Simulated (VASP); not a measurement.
# MnS: accuracy against cost in the PAW data sets and smearing

A convergence test on MnS: the PAW data sets and smearing. The series runs use LDA. The PAW data sets tried: minimal 64: Mn S; recommended 64: Mn_pv S; recommended 54: Mn_pv S; semicore 64: Mn_sv S; gw 64: Mn_sv_GW S_GW; hard 64: Mn_pv S_h. The smearing tried: ISMEAR = -1, SIGMA = 0.01; ISMEAR = -1, SIGMA = 0.05; ISMEAR = -1, SIGMA = 0.1; ISMEAR = -1, SIGMA = 0.2; ISMEAR = -1, SIGMA = 0.5; ISMEAR = 2, SIGMA = 0.01; ISMEAR = 2, SIGMA = 0.05; ISMEAR = 2, SIGMA = 0.1; ISMEAR = 2, SIGMA = 0.2; ISMEAR = 2, SIGMA = 0.5; ISMEAR = -5. The start is a computed cell from the Materials Project.

Method: LDA, spin-polarised from a ferromagnetic start (one magnetic atom a cell); plane waves and PAW (Mn, S), in the first sound run; inputs show where later runs differ, in VASP 6.6.1.

**1. The starting structure**

The structure is cubic, space group F-43m (No. 216). The conventional cell has a = 4.947 Å, b = 4.947 Å, c = 4.947 Å, α = 90.00°, β = 90.00°, γ = 90.00°. Mn has 4 S at 2.14 Å nearest. Nearest to S lie 4 Mn at 2.14 Å. Farther neighbours and most contacts between anions are not listed.

**2. PAW data sets: minimal 64: Mn S**

Data sets differ in which electrons are valence and how hard the partial waves are. LDA, the lowest rung, knows the local density alone.

Input file INCAR:

```
SYSTEM = MnS
PREC = Accurate
ENCUT = 400
EDIFF = 1E-06
NELM = 100
ISMEAR = -1
SIGMA = 0.05
LREAL = .FALSE.
ALGO = Normal
GGA = CA
NBANDS = 13
ISPIN = 2
MAGMOM = 4 0
LMAXMIX = 4
LORBIT = 11
LWAVE = .FALSE.
LCHARG = .FALSE.
KPAR = 2
ISIF = 2
```

Input file POSCAR:

```
MnS
1.0
    0.0000000000      2.4734634191      2.4734634191
    2.4734634191      0.0000000000      2.4734634191
    2.4734634191      2.4734634191      0.0000000000
Mn S
1 1
Direct
    0.0000000000      0.0000000000      0.0000000000
    0.2500000000      0.2500000000      0.2500000000
```

Input file KPOINTS:

```
Automatic mesh
0
Gamma
7 7 7
0 0 0
```

PAW data sets: Mn and S (PBE family, release 64).

Launch:

```console
> mpirun -np 2 vasp_std
```

The log of the run:

```text
[banner, memory and clock lines left out]
running    2 mpi-ranks, on    1 nodes
 distrk:  each k-point on    1 cores,    2 groups
 distr:  one band on    1 cores,    1 groups

 POSCAR found type information on POSCAR MnS
 POSCAR found :  2 types and       2 ions
|                                                                             |
|               ----> ADVICE to this user running VASP <----                  |
|                                                                             |
|     You enforced a specific xc type in the INCAR file but a different       |
|     [... a line on the potential file left out ...]
|     I HOPE YOU KNOW WHAT YOU ARE DOING!                                     |
|                                                                             |

 LDA part: xc-table for (Slater(with rela. corr.)+CA(PZ))
 , standard interpolation
 POSCAR, INCAR and KPOINTS ok, starting setup
 FFT: planning ... GRIDC
 FFT: planning ... GRID_SOFT
 FFT: planning ... GRID
 WAVECAR not read
 entering main loop
       N       E                     dE             d eps       ncg     rms          rms(c)
DAV:   1     0.618364571866E+02    0.61836E+02   -0.49997E+03  1080   0.827E+02
DAV:   2    -0.111922051245E+02   -0.73029E+02   -0.65851E+02  1060   0.197E+02
DAV:   3    -0.162672914988E+02   -0.50751E+01   -0.49185E+01  1406   0.616E+01
DAV:   4    -0.164259043344E+02   -0.15861E+00   -0.15836E+00  1184   0.107E+01
DAV:   5    -0.164319572541E+02   -0.60529E-02   -0.60512E-02  1498   0.209E+00    0.167E+01
DAV:   6    -0.164236566693E+02    0.83006E-02   -0.15077E+01  1425   0.728E+01    0.109E+01
DAV:   7    -0.154728613605E+02    0.95080E+00   -0.77902E+00  1403   0.519E+01    0.558E+00
DAV:   8    -0.155002795852E+02   -0.27418E-01   -0.33260E-01  1415   0.752E+00    0.258E+00
DAV:   9    -0.155240158201E+02   -0.23736E-01   -0.47554E-02  1610   0.265E+00    0.889E-01
DAV:  10    -0.155232358357E+02    0.77998E-03   -0.22113E-02  1516   0.190E+00    0.332E-01
DAV:  11    -0.155230734238E+02    0.16241E-03   -0.21962E-03  1451   0.593E-01    0.173E-01
DAV:  12    -0.155230697703E+02    0.36535E-05   -0.82256E-05  1554   0.972E-02    0.653E-02
DAV:  13    -0.155230791574E+02   -0.93871E-05   -0.87633E-06  1352   0.382E-02    0.246E-02
DAV:  14    -0.155230813496E+02   -0.21921E-05   -0.44271E-06   837   0.264E-02    0.138E-02
DAV:  15    -0.155230820273E+02   -0.67774E-06   -0.11387E-06   612   0.125E-02
   1 F= -.15523082E+02 E0= -.15511822E+02  d E =-.225196E-01  mag=     0.1657
```

The job ended after 4 s (2 MPI ranks of AMD EPYC 9R45, shared host; peak memory 0.2 GiB).

Lines that name or quote the potential files are left out of all logs, and their timing lines are given in words.

Parts of OUTCAR (step 2):

```text
ion  position               nearest neighbor table
   1  0.000  0.000  0.000-   2 2.14   2 2.14   2 2.14   2 2.14
   2  0.250  0.250  0.250-   1 2.14   1 2.14   1 2.14   1 2.14

  LATTYP: Found a face centered cubic cell.
 ALAT       =     4.9469268382

 Subroutine GETGRP returns: Found 24 space group operations
 (whereof 24 operations were pure point group operations)

The static configuration has the point symmetry T_d .

 Found     20 irreducible k-points:

   k-points           NKPTS =     20   k-points in BZ     NKDIM =     20   number of bands    NBANDS=     13

   dimension x,y,z NGX =    24 NGY =   24 NGZ =   24
   dimension x,y,z NGXF=    48 NGYF=   48 NGZF=   48

   ENCUT  =  400.0 eV  29.40 Ry    5.42 a.u.   5.70  5.70  5.70*2*pi/ulx,y,z

   NELECT =      13.0000    total number of electrons

 k-points in reciprocal lattice and weights: Automatic mesh
   0.00000000  0.00000000  0.00000000       0.003
   0.14285714  0.00000000  0.00000000       0.023
   0.28571429  0.00000000  0.00000000       0.023
   0.42857143  0.00000000  0.00000000       0.023
   0.14285714  0.14285714  0.00000000       0.017
   0.28571429  0.14285714  0.00000000       0.070
   0.42857143  0.14285714  0.00000000       0.070
  -0.42857143  0.14285714  0.00000000       0.070
  -0.28571429  0.14285714  0.00000000       0.070
[...]
-0.42857143  0.42857143  0.14285714       0.070
  -0.28571429  0.42857143  0.14285714       0.070

 average (electrostatic) potential at core
       1 -42.9072       2 -86.4631

 E-fermi :   5.9162

 spin component 1
 k-point     1 :       0.0000    0.0000    0.0000
  band No.  band energies     occupation
    ...
      2       1.2070      1.00000
      3       1.2070      1.00000
      4       1.2070      1.00000
      5       5.1230      1.00000
      6       5.1230      1.00000
      7       9.5804      0.00000
      8       9.5804      0.00000
      9       9.5804      0.00000
     10       9.6449      0.00000
     11      13.8407      0.00000
    ...

 k-point     2 :       0.1429    0.0000    0.0000
  band No.  band energies     occupation
    ...
      2       0.8156      1.00000
      3       1.2780      1.00000
      4       1.2780      1.00000
      5       5.0726      1.00000
      6       5.0726      1.00000
      7       8.3844      0.00000
      8       9.2988      0.00000
      9       9.2988      0.00000
     10      10.6103      0.00000
     11      13.7850      0.00000
    ...

 k-point     3 :       0.2857    0.0000    0.0000
  band No.  band energies     occupation
    ...
      2       0.0081      1.00000
      3       1.4154      1.00000
      4       1.4154      1.00000
      5       5.0931      1.00000
      6       5.0931      1.00000
      7       6.7507      0.00000
      8       8.6155      0.00000
      9       8.6155      0.00000
     10      11.4420      0.00000
     11      14.3018      0.00000
    ...

 k-point     4 :       0.4286    0.0000    0.0000
  band No.  band energies     occupation
    ...
      3       1.4960      1.00000
      4       1.4960      1.00000
      5       5.3095      0.99999
      6       5.3095      0.99999
      7       5.6609      0.99397
      8       7.9270      0.00000
      9       7.9270      0.00000
     10      11.3981      0.00000
     11      14.6098      0.00000
     12      14.6098      0.00000
    ...

 k-point     5 :       0.1429    0.1429    0.0000
  band No.  band energies     occupation
    ...
      2       0.7380      1.00000
      3       1.2925      1.00000
      4       1.2925      1.00000
      5       4.8416      1.00000
      6       5.2402      1.00000
      7       8.7534      0.00000
      8       8.7534      0.00000
      9       8.9003      0.00000
     10      10.8725      0.00000
     11      13.2224      0.00000
    ...

 k-point     6 :       0.2857    0.1429    0.0000
  band No.  band energies     occupation
    ...
      2       0.1748      1.00000
      3       1.3656      1.00000
      4       1.4178      1.00000
      5       4.6905      1.00000
      6       5.3353      0.99999
      7       7.2090      0.00000
      8       8.0484      0.00000
      9       8.6140      0.00000
     10      11.7307      0.00000
     11      13.5342      0.00000
    ...

  Total       -0.9844576     -0.9844576     -0.9844576     -0.0000000     -0.0000000      0.0000000
  in kB      -52.1148064    -52.1148064    -52.1148064     -0.0000000     -0.0000000      0.0000000
  external PRESSURE =     -52.1148064 kB  Pullay stress =       0.0000000 kB

  energy-cutoff  :      400.00
  volume of cell :       30.27
      direct lattice vectors                 reciprocal lattice vectors
     0.000000000  2.473463419  2.473463419    -0.202145702  0.202145702  0.202145702
     2.473463419  0.000000000  2.473463419     0.202145702 -0.202145702  0.202145702
     2.473463419  2.473463419  0.000000000     0.202145702  0.202145702 -0.202145702

 POSITION                                       TOTAL-FORCE (eV/Angst)
 -----------------------------------------------------------------------------------
      0.00000      0.00000      0.00000        -0.000000     -0.000000     -0.000000
      1.23673      1.23673      1.23673         0.000000      0.000000      0.000000
 -----------------------------------------------------------------------------------
    total drift:                                0.000000      0.000000      0.000000

  FREE ENERGIE OF THE ION-ELECTRON SYSTEM (eV)
  ---------------------------------------------------
  free  energy   TOTEN  =       -15.5230820273 eV

  energy  without entropy=      -15.5005623784  energy(sigma->0) =      -15.51182220

 total charge
# of ion       s       p       d       tot
------------------------------------------
    1        0.359   0.385   5.372   6.116
    2        1.313   2.390   0.000   3.703
--------------------------------------------------
tot          1.672   2.775   5.372   9.819

 magnetization (x)
# of ion       s       p       d       tot
------------------------------------------
    1        0.005   0.002   0.152   0.159
    2       -0.000  -0.004   0.000  -0.004
--------------------------------------------------
tot          0.004  -0.002   0.152   0.155

[... 6 further parts left out ...]
```

The cell holds one magnetic atom, so no antiferromagnetic order fits into it. The k-mesh is coarse for a metal. The PAW data sets were made with PBE, though LDA sets exist; this is a small mismatch. The data set Mn keeps the semicore shell frozen, which is cheaper and a little less accurate.

Numbers from this step:

- SCF cycles: 15
- electrons: 13
- bands: 13
- irreducible k-points: 20
- symmetry operations: 24
- free energy (TOTEN): -15.52 eV
- energy at zero smearing: -15.51 eV
- Fermi energy: 5.916 eV
- pressure: -5.211 GPa
- moment of the cell, from the last line of the log: 0.1657 μB
- metallic: yes

Spin moment in the PAW sphere by atom:

| atom | spin moment in the PAW sphere (μB) |
| --- | --- |
| Mn1 | 0.159 |
| S2 | -0.004 |

The series starts at -7.7559 eV an atom and -5.21 GPa, after 15 cycles in 4 s.

**3. PAW data sets: recommended 64: Mn pv S**

This step: LDA, spin-polarised from a ferromagnetic start (one magnetic atom a cell); plane waves and PAW (Mn_pv, S) (VASP 6.6.1).

INCAR, as its differences from that of step 2:

```diff
@@ -10,3 +10,3 @@
 GGA = CA
-NBANDS = 13
+NBANDS = 16
 ISPIN = 2
```

POSCAR is that of step 2.

KPOINTS is that of step 2.

PAW data sets: Mn_pv and S (PBE family, release 64).

Launch:

```console
> mpirun -np 2 vasp_std
```

The log of the run:

```text
[banner, memory and clock lines left out]
running    2 mpi-ranks, on    1 nodes
[...]
[... a notice as in an earlier step ...]

 LDA part: xc-table for (Slater(with rela. corr.)+CA(PZ))
 , standard interpolation
 POSCAR, INCAR and KPOINTS ok, starting setup
[...]
entering main loop
       N       E                     dE             d eps       ncg     rms          rms(c)
DAV:   1     0.129532831910E+03    0.12953E+03   -0.94158E+03  1312   0.106E+03
DAV:   2    -0.110280579313E+02   -0.14056E+03   -0.13540E+03  1504   0.306E+02
DAV:   3    -0.162641849603E+02   -0.52361E+01   -0.52136E+01  1528   0.668E+01
DAV:   4    -0.163230053993E+02   -0.58820E-01   -0.58812E-01  1520   0.733E+00
[...]
DAV:  14    -0.155569462285E+02   -0.54503E-05   -0.15562E-05  1160   0.367E-02    0.144E-02
DAV:  15    -0.155569477781E+02   -0.15496E-05   -0.31485E-06  1224   0.149E-02    0.662E-03
DAV:  16    -0.155569485991E+02   -0.82096E-06   -0.18206E-06   776   0.929E-03
   1 F= -.15556949E+02 E0= -.15545662E+02  d E =-.225739E-01  mag=     0.1621
```

Elapsed: 4.4 s, on 2 MPI ranks; peak memory 0.21 GiB.

Parts of OUTCAR (step 3):

```text
  Total       -1.2399976     -1.2399976     -1.2399976     -0.0000000      0.0000000      0.0000000
  in kB      -65.6424749    -65.6424749    -65.6424749     -0.0000000      0.0000000      0.0000000
  external PRESSURE =     -65.6424749 kB  Pullay stress =       0.0000000 kB

  FREE ENERGIE OF THE ION-ELECTRON SYSTEM (eV)
  ---------------------------------------------------
  free  energy   TOTEN  =       -15.5569485991 eV

  energy  without entropy=      -15.5343747076  energy(sigma->0) =      -15.54566165

 magnetization (x)
# of ion       s       p       d       tot
------------------------------------------
    1        0.005   0.002   0.149   0.156
    2       -0.000  -0.004   0.000  -0.004
--------------------------------------------------
tot          0.004  -0.002   0.149   0.152

[... 2 parts as in an earlier step ...]

[... 2 further parts left out ...]
[key lines of the parts left out:]
E-fermi :   7.1222
```

With 19 valence electrons the pressure is -6.56 GPa, -1.35 GPa from the first of the series, after 16 cycles in 4.4 s.

**4. PAW data sets: recommended 54: Mn pv S**

INCAR is that of step 3.

POSCAR is that of step 3.

KPOINTS is that of step 3.

Potentials, in the order of the species: Mn_pv and S (PBE family, release 54).

Launch:

```console
> mpirun -np 2 vasp_std
```

The log of the run:

```text
[... set-up lines as in an earlier step ...]
 entering main loop
       N       E                     dE             d eps       ncg     rms          rms(c)
[... 16 cycles as in an earlier step ...]
   1 F= -.15556949E+02 E0= -.15545662E+02  d E =-.225739E-01  mag=     0.1621
```

Run time: 4.4 s. Hardware: 2 MPI ranks; peak memory 0.21 GiB; 7.9 s of CPU time.

From OUTCAR (step 4):

```text
[... 7 parts as in an earlier step ...]

[... 1 further part left out ...]
[key lines of the parts left out:]
E-fermi :   7.1222
```

With 19 valence electrons the pressure is -6.56 GPa, -1.35 GPa from the first of the series, after 16 cycles in 4.4 s.

**5. PAW data sets: semicore 64: Mn sv S**

This step: LDA, spin-polarised from a ferromagnetic start (one magnetic atom a cell); plane waves and PAW (Mn_sv, S) (VASP 6.6.1).

INCAR, as its differences from that of step 4:

```diff
@@ -2,3 +2,3 @@
 PREC = Accurate
-ENCUT = 400
+ENCUT = 510
 EDIFF = 1E-06
@@ -10,3 +10,3 @@
 GGA = CA
-NBANDS = 16
+NBANDS = 17
 ISPIN = 2
```

POSCAR is that of step 4.

KPOINTS is that of step 4.

PAW data sets: Mn_sv and S (PBE family, release 64).

Launch:

```console
> mpirun -np 2 vasp_std
```

The log of the run:

```text
[... set-up lines as in an earlier step ...]
 entering main loop
       N       E                     dE             d eps       ncg     rms          rms(c)
DAV:   1     0.225443540150E+03    0.22544E+03   -0.11055E+04  1551   0.143E+03
DAV:   2    -0.144595940273E+01   -0.22689E+03   -0.21926E+03  1365   0.467E+02
DAV:   3    -0.152766092117E+02   -0.13831E+02   -0.13641E+02  1990   0.128E+02
DAV:   4    -0.162963109981E+02   -0.10197E+01   -0.10159E+01  2257   0.292E+01
[...]
DAV:  18    -0.156628021428E+02   -0.26783E-05   -0.19303E-06   976   0.140E-02    0.152E-02
DAV:  19    -0.156628072555E+02   -0.51126E-05   -0.33513E-05  1840   0.636E-02    0.632E-03
DAV:  20    -0.156628072683E+02   -0.12807E-07   -0.25278E-06  1250   0.158E-02
   1 F= -.15662807E+02 E0= -.15651546E+02  d E =-.225231E-01  mag=     0.1659
```

Elapsed: 10 s, on 2 MPI ranks; peak memory 0.25 GiB.

From OUTCAR (step 5):

```text
  Total       -1.3641796     -1.3641796     -1.3641796      0.0000000      0.0000000      0.0000000
  in kB      -72.2163734    -72.2163734    -72.2163734      0.0000000      0.0000000      0.0000000
  external PRESSURE =     -72.2163734 kB  Pullay stress =       0.0000000 kB

 POSITION                                       TOTAL-FORCE (eV/Angst)
 -----------------------------------------------------------------------------------
      0.00000      0.00000      0.00000        -0.000000      0.000000     -0.000000
      1.23673      1.23673      1.23673         0.000000     -0.000000      0.000000
 -----------------------------------------------------------------------------------
    total drift:                                0.000001      0.000001      0.000001

  FREE ENERGIE OF THE ION-ELECTRON SYSTEM (eV)
  ---------------------------------------------------
  free  energy   TOTEN  =       -15.6628072683 eV

  energy  without entropy=      -15.6402841519  energy(sigma->0) =      -15.65154571

 magnetization (x)
# of ion       s       p       d       tot
------------------------------------------
    1        0.003   0.001   0.147   0.151
    2       -0.000  -0.004   0.000  -0.004
--------------------------------------------------
tot          0.003  -0.003   0.147   0.146

[... 3 further parts left out ...]
[key lines of the parts left out:]
E-fermi :   8.3711
```

With 21 valence electrons the pressure is -7.22 GPa, -2.01 GPa from the first of the series, after 20 cycles in 10 s.

**6. PAW data sets: GW 64: Mn sv GW S GW**

This step: LDA, spin-polarised from a ferromagnetic start (one magnetic atom a cell); plane waves and PAW (Mn_sv_GW, S_GW) (VASP 6.6.1).

INCAR, as its differences from that of step 5:

```diff
@@ -2,3 +2,3 @@
 PREC = Accurate
-ENCUT = 510
+ENCUT = 500
 EDIFF = 1E-06
```

POSCAR is that of step 5.

KPOINTS is that of step 5.

PAW data sets: Mn_sv_GW and S_GW (PBE family, release 64).

Launch:

```console
> mpirun -np 2 vasp_std
```

The log of the run:

```text
[... set-up lines as in an earlier step ...]
 entering main loop
       N       E                     dE             d eps       ncg     rms          rms(c)
DAV:   1     0.131929703148E+03    0.13193E+03   -0.11691E+04  2001   0.176E+03
DAV:   2    -0.133316543296E+02   -0.14526E+03   -0.14019E+03  2016   0.560E+02
DAV:   3    -0.203987843170E+02   -0.70671E+01   -0.67708E+01  2214   0.163E+02
DAV:   4    -0.206460496369E+02   -0.24727E+00   -0.24449E+00  2308   0.213E+01
[...]
DAV:  15    -0.172580150092E+02   -0.33160E-05   -0.71725E-06  1378   0.698E-02    0.140E-02
DAV:  16    -0.172580177725E+02   -0.27632E-05   -0.70059E-06  1490   0.626E-02    0.621E-03
DAV:  17    -0.172580182049E+02   -0.43248E-06   -0.18993E-06   935   0.310E-02
   1 F= -.17258018E+02 E0= -.17246728E+02  d E =-.225805E-01  mag=     0.1733
```

The job ended after 10 s (2 MPI ranks; peak memory 0.28 GiB; 20 s of CPU time).

OUTCAR, selected parts (step 6):

```text
  Total       -1.3490096     -1.3490096     -1.3490096      0.0000000      0.0000000      0.0000000
  in kB      -71.4133081    -71.4133081    -71.4133081      0.0000000      0.0000000      0.0000000
  external PRESSURE =     -71.4133081 kB  Pullay stress =       0.0000000 kB

 POSITION                                       TOTAL-FORCE (eV/Angst)
 -----------------------------------------------------------------------------------
      0.00000      0.00000      0.00000         0.000000      0.000000     -0.000000
      1.23673      1.23673      1.23673        -0.000000     -0.000000      0.000000
 -----------------------------------------------------------------------------------
    total drift:                                0.000001      0.000001      0.000001

  FREE ENERGIE OF THE ION-ELECTRON SYSTEM (eV)
  ---------------------------------------------------
  free  energy   TOTEN  =       -17.2580182049 eV

  energy  without entropy=      -17.2354376851  energy(sigma->0) =      -17.24672795

 magnetization (x)
# of ion       s       p       d       f       tot
--------------------------------------------------
    1        0.003   0.002   0.151   0.000   0.156
    2       -0.001  -0.004   0.002   0.000  -0.002
--------------------------------------------------
tot          0.002  -0.002   0.153   0.000   0.154

[... 1 part as in an earlier step ...]

[... 2 further parts left out ...]
[key lines of the parts left out:]
E-fermi :   7.2191
```

With 21 valence electrons the pressure is -7.14 GPa, -1.93 GPa from the first of the series, after 17 cycles in 10 s.

(Continued in part 2 of 3.)

[Lines on the potential files, build, host, timing and source positions are cut from VASP's logs without a mark.]

[Logs are printed without paths, hosts, clocks, repeated set-up lines and the standing remarks that a program may print on its own settings, such as how far it seeks lower states.]

[Hosts, paths, dates, database ids (printed as entryN), source tags and the programs' standing remarks are cut or masked in the printed files.]

[A measured line is paired with the nearest computed mode of its activity, which favours agreement.]

[In band tables of VASP the shares of atoms and orbitals are scaled to a sum of 1 inside the atoms' spheres.]
